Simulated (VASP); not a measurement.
# Zr2Ni: structure and properties in VASP, part 2 of 17

Aim: relax Zr2Ni, then compute properties on the relaxed cell. The start is a cell from a database of measured crystal structures.

VASP 6.6.1, plane waves and PAW; the level of theory is named at each step.

So far: The structure; Magnetic order: ferromagnetic.

## Step 2: Magnetic order: ferromagnetic (continued)

Level of this step: r2SCAN with rVV10, spin-polarised from a ferromagnetic start; plane waves and PAW (Zr_sv, Ni) (VASP).

OUTCAR, selected parts (step 2):

```text
ion  position               nearest neighbor table
   1  0.663  0.163  0.826-   5 2.76   6 2.76   5 2.76   6 2.76   3 2.98   3 3.07   3 3.07   4 3.36
                             2 3.36   2 3.36   4 3.36   4 3.43   2 3.43   2 3.43   4 3.43
   2  0.163  0.337  0.500-   6 2.76   5 2.76   5 2.76   6 2.76   4 2.98   4 3.07   4 3.07   3 3.36
                             1 3.36   1 3.36   3 3.36   1 3.43   3 3.43   1 3.43   3 3.43
   3  0.337  0.837  0.174-   5 2.76   6 2.76   5 2.76   6 2.76   1 2.98   1 3.07   1 3.07   2 3.36
                             4 3.36   4 3.36   2 3.36   2 3.43   4 3.43   4 3.43   2 3.43
   4  0.837  0.663  0.500-   5 2.76   6 2.76   6 2.76   5 2.76   2 2.98   2 3.07   2 3.07   3 3.36
                             1 3.36   1 3.36   3 3.36   1 3.43   3 3.43   3 3.43   1 3.43
   5  0.250  0.250  0.000-   6 2.62   6 2.62   1 2.76   2 2.76   3 2.76   4 2.76   2 2.76   4 2.76
                             1 2.76   3 2.76
   6  0.750  0.750  0.000-   5 2.62   5 2.62   1 2.76   3 2.76   4 2.76   3 2.76   4 2.76   1 2.76
                             2 2.76   2 2.76

  LATTYP: Found a body centered tetragonal cell.
 ALAT       =     6.4770000000
 C/A-ratio  =     0.8091709125

 Subroutine GETGRP returns: Found 16 space group operations
 (whereof  8 operations were pure point group operations)

The static configuration has the point symmetry C_4h.
 The point group associated with its full space group is D_4h.

 Found     30 irreducible k-points:

   k-points           NKPTS =     30   k-points in BZ     NKDIM =     30   number of bands    NBANDS=     47

   dimension x,y,z NGX =    36 NGY =   36 NGZ =   36
   dimension x,y,z NGXF=    72 NGYF=   72 NGZF=   72

   ENCUT  =  400.0 eV  29.40 Ry    5.42 a.u.   8.60  8.60  8.60*2*pi/ulx,y,z

   NELECT =      68.0000    total number of electrons

 k-points in reciprocal lattice and weights: Automatic mesh
   0.00000000  0.00000000  0.00000000       0.005
   0.16666667  0.00000000  0.00000000       0.037
   0.33333333 -0.00000000  0.00000000       0.037
   0.50000000  0.00000000  0.00000000       0.019
   0.16666667  0.16666667  0.00000000       0.037
   0.33333333  0.16666667  0.00000000       0.074
   0.50000000  0.16666667  0.00000000       0.074
  -0.33333333  0.16666667  0.00000000       0.074
  -0.16666667  0.16666667  0.00000000       0.019
[...]
-0.33333333 -0.33333333  0.33333333       0.009
   0.50000000  0.50000000  0.50000000       0.005

 average (electrostatic) potential at core
       1 -79.1874       2 -79.1874       3 -79.1874       4 -79.1874       5 -87.3049
       6 -87.3049

 E-fermi :   9.3371

 spin component 1
 k-point     1 :       0.0000    0.0000    0.0000
  band No.  band energies     occupation
    ...
     29       8.3688      1.00000
     30       8.3688      1.00000
     31       8.4128      1.00000
     32       9.1436      1.02142
     33       9.1436      1.02141
     34       9.4497      0.09728
     35       9.4847      0.02750
     36       9.6977     -0.01431
     37       9.6977     -0.01431
     38       9.9032     -0.00023
    ...

 k-point     2 :       0.1667    0.0000    0.0000
  band No.  band energies     occupation
    ...
     30       8.3976      1.00000
     31       8.5099      1.00000
     32       8.5159      1.00000
     33       8.8261      1.00090
     34       8.9361      1.00787
     35       9.7503     -0.00642
     36       9.8880     -0.00034
     37       9.9785     -0.00003
     38      10.5686     -0.00000
     39      11.0373     -0.00000
    ...

 k-point     3 :       0.3333   -0.0000    0.0000
  band No.  band energies     occupation
    ...
     29       7.5482      1.00000
     30       7.9806      1.00000
     31       8.5934      1.00000
     32       8.6675      1.00001
     33       8.7518      1.00014
     34       9.3750      0.34258
     35       9.6489     -0.02495
     36       9.9744     -0.00003
     37      10.1834     -0.00000
     38      10.4182     -0.00000
    ...

 k-point     4 :       0.5000    0.0000    0.0000
  band No.  band energies     occupation
    ...
     30       7.6638      1.00000
     31       8.7450      1.00012
     32       8.7450      1.00012
     33       9.0875      1.03538
     34       9.0875      1.03538
     35      10.0252     -0.00001
     36      10.0252     -0.00001
     37      10.1714     -0.00000
     38      10.1714     -0.00000
     39      10.6134     -0.00000
    ...

 k-point     5 :       0.1667    0.1667    0.0000
  band No.  band energies     occupation
    ...
     30       8.1288      1.00000
     31       8.2612      1.00000
     32       8.5564      1.00000
     33       8.8358      1.00113
     34       9.0377      1.02780
     35       9.8625     -0.00064
     36      10.0983     -0.00000
     37      10.2607     -0.00000
     38      10.5691     -0.00000
     39      10.9152     -0.00000
    ...

 k-point     6 :       0.3333    0.1667    0.0000
  band No.  band energies     occupation
    ...
     30       7.8457      1.00000
     31       8.3063      1.00000
     32       8.8601      1.00191
     33       9.0478      1.02996
     34       9.3084      0.61993
     35       9.6614     -0.02206
     36      10.0097     -0.00001
     37      10.2341     -0.00000
     38      10.3897     -0.00000
     39      10.5945     -0.00000
    ...

  Total       -1.1862697     -1.1862697     -1.0991037      0.0000000      0.0000000      0.0000000
  in kB      -17.2886886    -17.2886886    -16.0183324      0.0000000      0.0000000      0.0000000
  external PRESSURE =     -16.8652365 kB  Pullay stress =       0.0000000 kB

  energy-cutoff  :      400.00
  volume of cell :      109.93
      direct lattice vectors                 reciprocal lattice vectors
    -3.238500000  3.238500000  2.620500000     0.000000000  0.154392466  0.190803282
     3.238500000 -3.238500000  2.620500000     0.154392466  0.000000000  0.190803282
     3.238500000  3.238500000 -2.620500000     0.154392466  0.154392466  0.000000000

 POSITION                                       TOTAL-FORCE (eV/Angst)
 -----------------------------------------------------------------------------------
      1.05510      4.29360      0.00000         0.076580      0.076580     -0.000000
      2.18340      1.05510      0.00000        -0.076580      0.076580      0.000000
      2.18340     -1.05510      2.62050        -0.076580     -0.076580      0.000000
      1.05510      2.18340      2.62050         0.076580     -0.076580      0.000000
      0.00000      0.00000      1.31025         0.000000     -0.000000      0.000000
      0.00000      0.00000      3.93075         0.000000     -0.000000      0.000000
 -----------------------------------------------------------------------------------
    total drift:                                0.000000      0.000000     -0.000000

  FREE ENERGIE OF THE ION-ELECTRON SYSTEM (eV)
  ---------------------------------------------------
  free  energy   TOTEN  =      -115.4380633854 eV

  energy  without entropy=     -115.4350318636  energy(sigma->0) =     -115.43705288

 total charge
# of ion       s       p       d       tot
------------------------------------------
    1        2.219   5.974   1.596   9.789
    2        2.219   5.974   1.596   9.789
    3        2.219   5.974   1.596   9.789
    4        2.219   5.974   1.596   9.789
    5        0.607   0.479   8.332   9.418
    6        0.607   0.479   8.332   9.418
--------------------------------------------------
tot         10.089  24.854  23.050  57.993

 magnetization (x)
# of ion       s       p       d       tot
------------------------------------------
    1       -0.000  -0.000  -0.000  -0.000
    2       -0.000  -0.000  -0.000  -0.000
    3       -0.000  -0.000  -0.000  -0.000
    4       -0.000  -0.000  -0.000  -0.000
    5        0.000  -0.000   0.000   0.000
    6        0.000  -0.000   0.000   0.000
--------------------------------------------------
tot         -0.000  -0.000  -0.000  -0.000

[... 6 further parts left out ...]
```

The k-mesh is coarse for a metal. The PAW data sets were made with PBE, which is usual practice but a small mismatch for other functionals.

Numbers from this step:

| Property | Result |
| --- | --- |
| SCF cycles | 18 |
| electrons | 68 |
| bands | 47 |
| irreducible k-points | 30 |
| symmetry operations | 16 |
| free energy (TOTEN) | -115.4381 eV |
| energy at zero smearing | -115.4371 eV |
| Fermi energy | 9.337 eV |
| pressure | -1.687 GPa |
| metallic | yes |

The spin moment in the PAW sphere vanishes on all atoms.

Force by atom:

| atom | x (eV/Å) | y (eV/Å) | z (eV/Å) | size |
| --- | --- | --- | --- | --- |
| Zr1 | 0.077 | 0.077 | 0.000 | 0.108 |
| Zr2 | -0.077 | 0.077 | 0.000 | 0.108 |
| Zr3 | -0.077 | -0.077 | 0.000 | 0.108 |
| Zr4 | 0.077 | -0.077 | 0.000 | 0.108 |
| Ni5 | 0.000 | 0.000 | 0.000 | 0.000 |
| Ni6 | 0.000 | 0.000 | 0.000 | 0.000 |

The moments fall under 0.1 μB, and the mesh shows no gap.

Wall times in the study that this comes from, which may hold more runs than are used here (VASP, r2SCAN+rVV10, spin-polarised, Zr2Ni, cutoff 400 eV), all on 8 MPI ranks of Intel Xeon 6975P-C (Granite Rapids), shared host:

| run | atoms | k-mesh | runs | wall time |
| --- | --- | --- | --- | --- |
| SCF | 6 | 6×6×6 | 2 | 2.7 to 3.4 min each |
| SCF | 12 | 6×6×6 | 3 | 16 to 33 min each |
| cell relaxation | 6 | 7×7×7 | 2 | 2.1 to 11 min each |
| SCF | 6 | 7×7×7 | 9 | 86 s to 2.9 min each |
| SCF and bands | 6 | 7×7×7 | 1 | 4.7 min |
| SCF and DOS | 6 | 10×10×10 | 1 | 4.5 min |
| finite displacements | 6 | 8×8×8 | 1 | 32 min |

(Part 2 of 17 ends here.)

[Lines on the potential files, build, host, timing and source positions are cut from VASP's logs without a mark.]

[Logs are printed without paths, hosts, clocks, repeated set-up lines and the standing remarks that a program may print on its own settings, such as how far it seeks lower states.]

[Hosts, paths, dates, database ids (printed as entryN), source tags and the programs' standing remarks are cut or masked in the printed files.]

[A measured line is paired with the nearest computed mode of its activity, which favours agreement.]

[In band tables of VASP the shares of atoms and orbitals are scaled to a sum of 1 inside the atoms' spheres.]
